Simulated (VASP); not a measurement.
# TiRh (P4/mmm) in VASP: notebook

Runs on TiRh. Level: PBEsol. Tasks: single point.

All numbers are computed with VASP 6.6.1; they aren't measurements. Logs are shortened: lines on timing, memory, paths and dates and some standing lists are left out, and cuts for length are marked.

**1. The cell of the first run**

It takes space group P4/mmm (No. 123, tetragonal). Conventional cell: a = 3.137 Å, b = 3.137 Å, c = 3.350 Å, α = 90.00°, β = 90.00°, γ = 90.00°. Ti (site symmetry 4/mmm) has 8 Rh at 2.78 Å and 6 Ti at 3.14 to 3.35 Å within 3.7 Å. Within 3.7 Å of Rh (site symmetry 4/mmm) lie 8 Ti at 2.78 Å and 6 Rh at 3.14 to 3.35 Å.

**2. Single point, PBEsol (strain +0.0500 x Voigt [1, 1, 0, 0, 0, 0])**

Input file INCAR:

```
  ALGO = Fast
  EDIFF = 1E-7
  ENCUT = 520
  GGA = PS
  ISIF = 2
  ISMEAR = 0
  LASPH = T
  LCHARG = F
  LREAL = F
  LWAVE = F
  NBANDS = 20
  NELM = 80
  PREC = Accurate
  SIGMA = 0.15
```

Input file KPOINTS:

```
k-points
0
Gamma
  16 16 14
```

Input file POSCAR:

```
TiRh
1.0
    3.1374000000      0.0000000000      0.0000000000
    0.0000000000      3.1374000000      0.0000000000
    0.0000000000      0.0000000000      3.3500000000
Ti Rh
1 1
Direct
    0.5000000000      0.5000000000      0.5000000000
    0.0000000000      0.0000000000      0.0000000000
```

Potentials or basis: VASP PAW PBE potentials, release 64 (Ti_sv, Rh_pv).

On the command line:

```console
> cat potpaw_PBE.64/Ti_sv/POTCAR potpaw_PBE.64/Rh_pv/POTCAR > POTCAR
> mpirun -np 1 vasp_std > vasp.out
```

OUTCAR:

```text
EDIFF = 1E-7
   ENCUT = 520
   GGA = PS
   ISIF = 2
   ISMEAR = 0
   LASPH = T
   LREAL = F
   NELM = 80
   PREC = Accurate

 ion  position               nearest neighbor table
   1  0.500  0.500  0.500-   2 2.78   2 2.78   2 2.78   2 2.78   2 2.78   2 2.78   2 2.78   2 2.78

   2  0.000  0.000  0.000-   1 2.78   1 2.78   1 2.78   1 2.78   1 2.78   1 2.78   1 2.78   1 2.78

  LATTYP: Found a simple tetragonal cell.
 ALAT       =     3.1374000000
 C/A-ratio  =     1.0677631160

  Lattice vectors:

 A1 = (   3.1374000000,   0.0000000000,   0.0000000000)
 A2 = (   0.0000000000,   3.1374000000,   0.0000000000)
 A3 = (   0.0000000000,   0.0000000000,   3.3500000000)

Analysis of symmetry for initial positions (statically):
=====================================================================
 Subroutine PRICEL returns:
 Original cell was already a primitive cell.

 Routine SETGRP: Setting up the symmetry group for a
 simple tetragonal supercell.

 Subroutine GETGRP returns: Found 16 space group operations
 (whereof 16 operations were pure point group operations)
 out of a pool of 16 trial point group operations.

The static configuration has the point symmetry D_4h.

Analysis of symmetry for dynamics (positions and initial velocities):
=====================================================================
 Subroutine PRICEL returns:
 Original cell was already a primitive cell.

 Routine SETGRP: Setting up the symmetry group for a
 simple tetragonal supercell.

 Subroutine GETGRP returns: Found 16 space group operations
 (whereof 16 operations were pure point group operations)
 out of a pool of 16 trial point group operations.

The dynamic configuration has the point symmetry D_4h.

 Subroutine INISYM returns: Found 16 space group operations
 (whereof 16 operations are pure point group operations),
 and found     1 'primitive' translations

----------------------------------------------------------------------------------------

                                     Primitive cell

  volume of cell :      32.9750

  direct lattice vectors                    reciprocal lattice vectors
     3.137400000  0.000000000  0.000000000     0.318735258  0.000000000  0.000000000
     0.000000000  3.137400000  0.000000000     0.000000000  0.318735258  0.000000000
     0.000000000  0.000000000  3.350000000     0.000000000  0.000000000  0.298507463

  length of vectors
     3.137400000  3.137400000  3.350000000     0.318735258  0.318735258  0.298507463

  position of ions in fractional coordinates (direct lattice)
     0.500000000  0.500000000  0.500000000
     0.000000000  0.000000000  0.000000000

  ion indices of the primitive-cell ions
   primitive index   ion index
                 1           1
                 2           2

----------------------------------------------------------------------------------------

 KPOINTS: k-points

Automatic generation of k-mesh.
 Grid dimensions read from file:
 generate k-points for:   16   16   14

 Generating k-lattice:

  Cartesian coordinates                     Fractional coordinates (reciprocal lattice)
     0.019920954  0.000000000  0.000000000     0.062500000  0.000000000  0.000000000
     0.000000000  0.019920954  0.000000000     0.000000000  0.062500000  0.000000000
     0.000000000  0.000000000  0.021321962     0.000000000  0.000000000  0.071428571

  Length of vectors
     0.019920954  0.019920954  0.021321962

  Shift w.r.t. Gamma in fractional coordinates (k-lattice)
     0.000000000  0.000000000  0.000000000

 Subroutine IBZKPT returns following result:
 ===========================================

 Found    360 irreducible k-points:

 Following reciprocal coordinates:
            Coordinates               Weight
  0.000000  0.000000  0.000000      1.000000
  0.062500  0.000000  0.000000      4.000000
  0.125000  0.000000  0.000000      4.000000
  0.187500  0.000000  0.000000      4.000000
  0.250000  0.000000  0.000000      4.000000
  0.312500  0.000000  0.000000      4.000000
[... 16 lines left out ...]
  0.437500  0.125000  0.000000      8.000000
  0.500000  0.125000  0.000000      4.000000
 [... further k-points ...]
   k-points           NKPTS =    360   k-points in BZ     NKDIM =    360   number of bands    NBANDS=     20
   number of dos      NEDOS =    301   number of ions     NIONS =      2
   total plane-waves  NPLWV =  16128
   dimension x,y,z NGX =    24 NGY =   24 NGZ =   28
   dimension x,y,z NGXF=    48 NGYF=   48 NGZF=   56
   ions per type =               1   1
   NGX,Y,Z   is equivalent  to a cutoff of  12.72, 12.72, 13.90 a.u.
   NGXF,Y,Z  is equivalent  to a cutoff of  25.43, 25.43, 27.79 a.u.
 SYSTEM =  unknown system
   PREC   = accura    normal or accurate (medium, high low for compatibility)
   ISTART =      0    job   : 0-new  1-cont  2-samecut
   ICHARG =      2    charge: 1-file 2-atom 10-const
   ISPIN  =      1    spin polarized calculation?
   LNONCOLLINEAR =      F non collinear calculations
[... 34 lines left out ...]
   LRPA    =     F    only Hartree local field effects (RPA)
 non-spin polarized calculation
 RMM-DIIS sequential band-by-band and
 Gauss-broadening in eV      SIGMA  =   0.15
  energy-cutoff  :      520.00
  volume of cell :       32.97
 maximum number of plane-waves:       908
 NGX is ok and might be reduce to    24
   NGX = 11   NGY = 11   NGZ = 13

 number of electron      26.9999997 magnetization

 Free energy of the ion-electron system (eV)
  ---------------------------------------------------
  ext. energy  EPLUGINS =         0.00000000
  ---------------------------------------------------
  free energy    TOTEN  =       -17.66745646 eV

  energy without entropy =      -17.63336330  energy(sigma->0) =      -17.65040988

 E-fermi :   9.2756     XC(G=0): -12.4821

 val. band max:        9.2683125732   @ k =   0.4375   0.0000   0.2857
 cond. band min:       9.2756386493   @ k =   0.4375   0.0625   0.2143
 fundamental gap:      0.0073260761
 Fermi energy:         9.2755776097

 k-point     1 :       0.0000    0.0000    0.0000
  band No.  band energies     occupation
      1     -48.2098      2.00000
      2     -37.2108      2.00000
      3     -37.2108      2.00000
      4     -37.2104      2.00000
      5     -24.4703      2.00000
      6     -24.4288      2.00000
[... 12 lines left out ...]
     19      16.0295      0.00000
     20      17.9029      0.00000

 k-point     2 :       0.0625    0.0000    0.0000
  band No.  band energies     occupation
      1     -48.2093      2.00000
      2     -37.2136      2.00000
      3     -37.2105      2.00000
      4     -37.2101      2.00000
      5     -24.4700      2.00000
      6     -24.4357      2.00000
[... 12 lines left out ...]
     19      16.2548      0.00000
     20      17.5643      0.00000

 k-point     3 :       0.1250    0.0000    0.0000
  band No.  band energies     occupation
      1     -48.2077      2.00000
      2     -37.2214      2.00000
      3     -37.2097      2.00000
      4     -37.2092      2.00000
      5     -24.4692      2.00000
      6     -24.4554      2.00000
[... 12 lines left out ...]
     19      16.6853      0.00000
     20      16.8605      0.00000

 k-point     4 :       0.1875    0.0000    0.0000
  band No.  band energies     occupation
      1     -48.2053      2.00000
      2     -37.2331      2.00000
      3     -37.2085      2.00000
      4     -37.2078      2.00000
      5     -24.4847      2.00000
      6     -24.4680      2.00000
[... 12 lines left out ...]
     19      15.5912      0.00000
     20      17.7179      0.00000

 k-point     5 :       0.2500    0.0000    0.0000
  band No.  band energies     occupation
      1     -48.2024      2.00000
      2     -37.2470      2.00000
      3     -37.2071      2.00000
      4     -37.2062      2.00000
      5     -24.5191      2.00000
      6     -24.4665      2.00000
[... 12 lines left out ...]
     19      14.4744      0.00000
     20      18.7336      0.00000
[... 353 lines left out ...]
      6     -24.4629      2.00000
[... 12 lines left out ...]
     19      13.8200      0.00000
     20      19.6966      0.00000

 k-point    22 :       0.3750    0.1250    0.0000
  band No.  band energies     occupation
      1     -48.1948      2.00000
      2     -37.2720      2.00000
      3     -37.2157      2.00000
      4     -37.2022      2.00000
      5     -24.5781      2.00000
      6     -24.4614      2.00000
[... 12 lines left out ...]
     19      12.9403      0.00000
     20      20.5597      0.00000

 k-point    23 :       0.4375    0.1250    0.0000
  band No.  band energies     occupation
      1     -48.1931      2.00000
      2     -37.2799      2.00000
      3     -37.2150      2.00000
      4     -37.2013      2.00000
      5     -24.5969      2.00000
      6     -24.4604      2.00000
[... 12 lines left out ...]
     19      12.3905      0.00000
     20      21.3775      0.00000

 k-point    24 :       0.5000    0.1250    0.0000
  band No.  band energies     occupation
      1     -48.1926      2.00000
      2     -37.2827      2.00000
      3     -37.2148      2.00000
      4     -37.2010      2.00000
      5     -24.6035      2.00000
      6     -24.4601      2.00000
[... 12 lines left out ...]
     19      12.2144      0.00000
     20      21.9425      0.00000

 [... further k-points ...]
[... 5 lines left out ...]
  --------------------------------------------------------------------------------------
  -------------------------------------------------------------------------------------
  Total       -4.3350904     -4.3350904     -3.8680161      0.0000000      0.0000000      0.0000000
  in kB     -210.6319038   -210.6319038   -187.9378541      0.0000000      0.0000000      0.0000000
  external PRESSURE =    -203.0672206 kB  Pullay stress =       0.0000000 kB

 VOLUME and BASIS-vectors are now :
 -----------------------------------------------------------------------------
  energy-cutoff  :      520.00
  volume of cell :       32.97
      direct lattice vectors                 reciprocal lattice vectors
     3.137400000  0.000000000  0.000000000     0.318735258  0.000000000  0.000000000
     0.000000000  3.137400000  0.000000000     0.000000000  0.318735258  0.000000000
     0.000000000  0.000000000  3.350000000     0.000000000  0.000000000  0.298507463

 POSITION                                       TOTAL-FORCE (eV/Angst)
 -----------------------------------------------------------------------------------
      1.56870      1.56870      1.67500         0.000000      0.000000      0.000000
      0.00000      0.00000      0.00000         0.000000      0.000000      0.000000
 -----------------------------------------------------------------------------------
    total drift:                                0.000000      0.000000     -0.000000

  FREE ENERGIE OF THE ION-ELECTRON SYSTEM (eV)
  ---------------------------------------------------
  free  energy   TOTEN  =       -17.6674564614 eV

  energy  without entropy=      -17.6333633029  energy(sigma->0) =      -17.65040988
```

Run time: 8.9 min. Hardware: 1 thread of Intel Xeon Platinum 8259CL at 2.50GHz (Skylake/Cascade Lake), shared host; peak memory 0.34 GiB.

What came out:

| Property | Result |
| --- | --- |
| Free energy | -17.6675 eV |
| Pressure | -20.3 GPa |
| Band gap on the k mesh | zero (an odd number of electrons rules out a gap without spin polarisation) |

Caveat: the cell differs from its parent crystal (strain +0.0500 x Voigt [1, 1, 0, 0, 0, 0]); the cell stands under tension; the PAW data sets were made with another functional, which shifts forces and pressure a little.

**3. Single point, PBEsol (strain +0.0750 x Voigt [1, 1, 0, 0, 0, 0])**

Input file INCAR:

```
PREC = Accurate
ENCUT = 520
EDIFF = 1E-6
ISMEAR = 0
SIGMA = 0.15
LREAL = False
LASPH = True
NELM = 100
ALGO = Fast
ISIF = 2
LWAVE = False
LCHARG = False
GGA = PS
NBANDS = 20
```

Input file KPOINTS:

```
Automatic mesh
0
Gamma
  16 16 14
```

Input file POSCAR:

```
TiRh
1.0
    3.2121000000      0.0000000000      0.0000000000
    0.0000000000      3.2121000000      0.0000000000
    0.0000000000      0.0000000000      3.3500000000
Ti Rh
1 1
Direct
    0.5000000000      0.5000000000      0.5000000000
    0.0000000000      0.0000000000      0.0000000000
```

Potentials or basis: VASP PAW PBE potentials, release 64 (Ti_sv, Rh_pv).

On the command line:

```console
> cat potpaw_PBE.64/Ti_sv/POTCAR potpaw_PBE.64/Rh_pv/POTCAR > POTCAR
> mpirun -np 1 vasp_std > vasp.out
```

It took 6.5 min on 1 thread of Intel Xeon Platinum 8259CL at 2.50GHz (Skylake/Cascade Lake), shared host; peak memory 0.35 GiB.

It converged, with:

```yaml
Free_energy: -17.4374 eV
Pressure: -24.7 GPa
Band_gap_on_the_k_mesh: zero (an odd number of electrons rules out a gap without spin polarisation)
```

Stress tensor (GPa, compression positive):
```
-25.19   0.00   0.00
  0.00 -25.19   0.00
  0.00   0.00 -23.65
```

Levels at points of the mesh, in eV from the Fermi level:
```csv
k point,band 9,band 10,band 11,band 12,band 13,band 14,band 15,band 16,band 17,band 18
"(0.00, 0.00, 0.00)",-4.24,-4.21,-2.01,-2.01,-1.79,0.50,0.80,1.99,2.03,2.03
"(0.50, 0.00, 0.00)",-3.14,-3.13,-2.34,-2.15,-1.44,-0.77,0.11,0.35,0.48,1.25
"(0.50, 0.50, 0.00)",-4.19,-3.17,-3.17,-0.64,0.12,0.77,0.77,1.21,2.02,2.21
"(0.00, 0.00, 0.50)",-3.35,-3.26,-2.10,-2.10,-1.34,-0.89,-0.01,0.40,0.40,1.35
"(0.50, 0.00, 0.50)",-4.24,-2.90,-2.86,-0.82,-0.15,0.51,0.51,0.86,1.92,2.15
"(0.50, 0.50, 0.50)",-3.37,-3.37,-1.56,-1.43,-1.43,-0.76,-0.61,1.90,2.06,6.95
```

Caveat: the cell differs from its parent crystal (strain +0.0750 x Voigt [1, 1, 0, 0, 0, 0]); the cell stands under tension; the PAW data sets were made with another functional, which shifts forces and pressure a little.

**4. Single point, PBEsol (strain +0.0875 x Voigt [1, 1, 0, 0, 0, 0])**

Input file INCAR:

```
SYSTEM = TiRh
ALGO = Fast ; EDIFF = 1E-6
ENCUT = 520 ; GGA = PS
ISIF = 2 ; ISMEAR = 0
LASPH = .True. ; LCHARG = .True.
LELF = .True. ; LREAL = .False.
LVHAR = .True. ; LWAVE = .False.
NBANDS = 20 ; NELM = 80
PREC = Accurate ; SIGMA = 0.15
```

Input file KPOINTS:

```
k-points
0
Gamma
  16 16 14
  0 0 0
```

Input file POSCAR:

```
TiRh
1.0
    3.2494500000      0.0000000000      0.0000000000
    0.0000000000      3.2494500000      0.0000000000
    0.0000000000      0.0000000000      3.3500000000
Ti Rh
1 1
Direct
    0.5000000000      0.5000000000      0.5000000000
    0.0000000000      0.0000000000      0.0000000000
```

On the command line:

```console
> cat potpaw_PBE.64/Ti_sv/POTCAR potpaw_PBE.64/Rh_pv/POTCAR > POTCAR
> mpirun -np 1 vasp_std > vasp.out
```

Wall time 6.1 min (1 thread of Intel Xeon Platinum 8259CL at 2.50GHz (Skylake/Cascade Lake), shared host); peak memory 0.36 GiB.

The run converged. Its results:

```yaml
Free_energy: -17.3064 eV
Pressure: -26.5 GPa
Band_gap_on_the_k_mesh: zero (an odd number of electrons rules out a gap without spin polarisation)
```

Stress tensor (GPa, compression positive):
```
-26.88   0.00   0.00
  0.00 -26.88   0.00
  0.00   0.00 -25.83
```

Levels at points of the mesh, in eV from the Fermi level:
| k point | band 9 | band 10 | band 11 | band 12 | band 13 | band 14 | band 15 | band 16 | band 17 | band 18 |
| --- | --- | --- | --- | --- | --- | --- | --- | --- | --- | --- |
| (0.00, 0.00, 0.00) | -4.10 | -4.08 | -1.93 | -1.93 | -1.78 | 0.53 | 0.74 | 1.92 | 1.95 | 1.95 |
| (0.50, 0.00, 0.00) | -3.10 | -3.03 | -2.24 | -2.10 | -1.39 | -0.74 | 0.15 | 0.33 | 0.40 | 1.21 |
| (0.50, 0.50, 0.00) | -4.07 | -3.02 | -3.02 | -0.65 | 0.05 | 0.71 | 0.71 | 1.11 | 1.93 | 2.13 |
| (0.00, 0.00, 0.50) | -3.26 | -3.13 | -2.06 | -2.06 | -1.32 | -0.83 | 0.06 | 0.36 | 0.36 | 1.28 |
| (0.50, 0.00, 0.50) | -4.11 | -2.83 | -2.80 | -0.77 | -0.15 | 0.52 | 0.52 | 0.86 | 1.85 | 2.09 |
| (0.50, 0.50, 0.50) | -3.29 | -3.29 | -1.49 | -1.39 | -1.39 | -0.72 | -0.62 | 1.86 | 1.97 | 6.76 |

Caveat: the cell differs from its parent crystal (strain +0.0875 x Voigt [1, 1, 0, 0, 0, 0]); the cell stands under tension; the PAW data sets were made with another functional, which shifts forces and pressure a little.

**5. Single point, PBEsol (strain +0.1000 x Voigt [1, 1, 0, 0, 0, 0])**

Input file INCAR:

```
PREC = Accurate
ENCUT = 520
EDIFF = 1E-7
ISMEAR = 0
SIGMA = 0.15
LREAL = F
LASPH = T
NELM = 60
ALGO = Fast
ISIF = 2
LWAVE = F
LCHARG = F
GGA = PS
NBANDS = 20
```

Input file KPOINTS:

```
regular mesh
0
Gamma
  16 16 14
```

Input file POSCAR:

```
TiRh
1.0
    3.2868000000      0.0000000000      0.0000000000
    0.0000000000      3.2868000000      0.0000000000
    0.0000000000      0.0000000000      3.3500000000
Ti Rh
1 1
Direct
    0.5000000000      0.5000000000      0.5000000000
    0.0000000000      0.0000000000      0.0000000000
```

On the command line:

```console
> cat potpaw_PBE.64/Ti_sv/POTCAR potpaw_PBE.64/Rh_pv/POTCAR > POTCAR
> mpirun -np 1 vasp_std > vasp.out
```

It took 9.5 min on 1 thread of Intel Xeon Platinum 8259CL at 2.50GHz (Skylake/Cascade Lake), shared host; peak memory 0.36 GiB.

The run converged. Its results:

```
Free energy            : -17.1663 eV
Pressure               : -28.0 GPa
Band gap on the k mesh : zero (an odd number of electrons rules out a gap without spin polarisation)
```

Stress tensor (GPa, compression positive):
```
-28.19   0.00   0.00
  0.00 -28.19   0.00
  0.00   0.00 -27.61
```

Levels at points of the mesh, in eV from the Fermi level:
| k point | band 11 | band 12 | band 13 | band 14 | band 15 | band 16 |
| --- | --- | --- | --- | --- | --- | --- |
| (0.00, 0.00, 0.00) | -1.86 | -1.86 | -1.77 | 0.55 | 0.68 | 1.86 |
| (0.50, 0.00, 0.00) | -2.13 | -2.05 | -1.34 | -0.72 | 0.20 | 0.30 |
| (0.50, 0.50, 0.00) | -2.88 | -0.66 | -0.01 | 0.66 | 0.66 | 1.02 |
| (0.00, 0.00, 0.50) | -2.03 | -2.03 | -1.30 | -0.77 | 0.12 | 0.33 |
| (0.50, 0.00, 0.50) | -2.75 | -0.72 | -0.14 | 0.54 | 0.54 | 0.87 |
| (0.50, 0.50, 0.50) | -1.42 | -1.36 | -1.36 | -0.68 | -0.62 | 1.82 |

Caveat: the cell differs from its parent crystal (strain +0.1000 x Voigt [1, 1, 0, 0, 0, 0]); the cell stands under tension; the PAW data sets were made with another functional, which shifts forces and pressure a little.

**6. Overview**

| cell | further INCAR settings | gap on the mesh (eV) | pressure (GPa) |
| --- | --- | --- | --- |
| a = 3.137, b = 3.137, c = 3.350 Å, 2 atoms | ALGO = Fast; EDIFF = 1e-07; NBANDS = 20 | none | -20.3 |
| a = 3.212, b = 3.212, c = 3.350 Å, 2 atoms | ALGO = Fast; EDIFF = 1e-06; NBANDS = 20 | none | -24.7 |
| a = 3.249, b = 3.249, c = 3.350 Å, 2 atoms | ALGO = Fast; EDIFF = 1e-06; NBANDS = 20 | none | -26.5 |
| a = 3.287, b = 3.287, c = 3.350 Å, 2 atoms | ALGO = Fast; EDIFF = 1e-07; NBANDS = 20 | none | -28.0 |

Alike in all rows: task single point; level PBEsol; potentials or basis VASP PAW PBE potentials, release 64 (Ti_sv, Rh_pv); no spin polarisation; k mesh 16 × 16 × 14; cutoff (eV) 520; smearing gaussian 0.15 eV.

Caveats: the cell stands under tension; the PAW data sets were made with another functional, which shifts forces and pressure a little.

Total energies depend on the potentials used, so only differences within one code and one set of settings carry meaning.
